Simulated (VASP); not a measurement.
Write the native input for VASP 6.6.1 that does the following.

```yaml
Task: single point
Functional: PBEsol
Potentials_or_basis: VASP PAW PBE potentials, release 64 (Zn, Ni, N)
Cutoff: 520 eV
k_mesh: 10 × 10 × 10
Occupations: gaussian, width 0.1 eV
Spin: no spin polarisation
Dipole_correction: no
Further_INCAR_settings: ALGO = Normal; EDIFF = 1e-07; NBANDS = 32
```

The structure of ZnNi3N lies in POSCAR:

```
ZnNi3N
1.0
    3.7100500692      0.0000000000      0.0000000000
    0.0000000000      3.7100500692      0.0000000000
    0.0000000000      0.0000000000      3.7100500692
Zn Ni N
1 3 1
Direct
    0.0000000000      0.0000000000      0.0000000000
    0.0000000000      0.5000000000      0.5000000000
    0.5000000000      0.5000000000      0.0000000000
    0.5000000000      0.0000000000      0.5000000000
    0.5000000000      0.5000000000      0.5000000000
```

One way to write it, as run:

INCAR

```
PREC = Accurate
ENCUT = 520
EDIFF = 1E-7
ISMEAR = 0
SIGMA = 0.1
LREAL = F
LASPH = T
NELM = 100
ALGO = Normal
ISIF = 2
LWAVE = F
LCHARG = F
GGA = PS
NBANDS = 32
```

KPOINTS

```
regular mesh
0
Gamma
  10 10 10
```

Potentials or basis: VASP PAW PBE potentials, release 64 (Zn, Ni, N).

Command:

```console
$ cat potpaw_PBE.64/Zn/POTCAR potpaw_PBE.64/Ni/POTCAR potpaw_PBE.64/N/POTCAR > POTCAR
$ mpirun -np 1 vasp_std > vasp.out
```

Results of the run:

- Pressure: 0.5 GPa
- Band gap on the k mesh: zero (an odd number of electrons rules out a gap without spin polarisation)

Caveat: the PAW data sets were made with another functional, which shifts forces and pressure a little; the run has no spin polarisation.

It took 39 s on 1 thread of Intel(R) Xeon(R) 6975P-C (Granite Rapids) (shared host), peak memory 0.21 GiB.
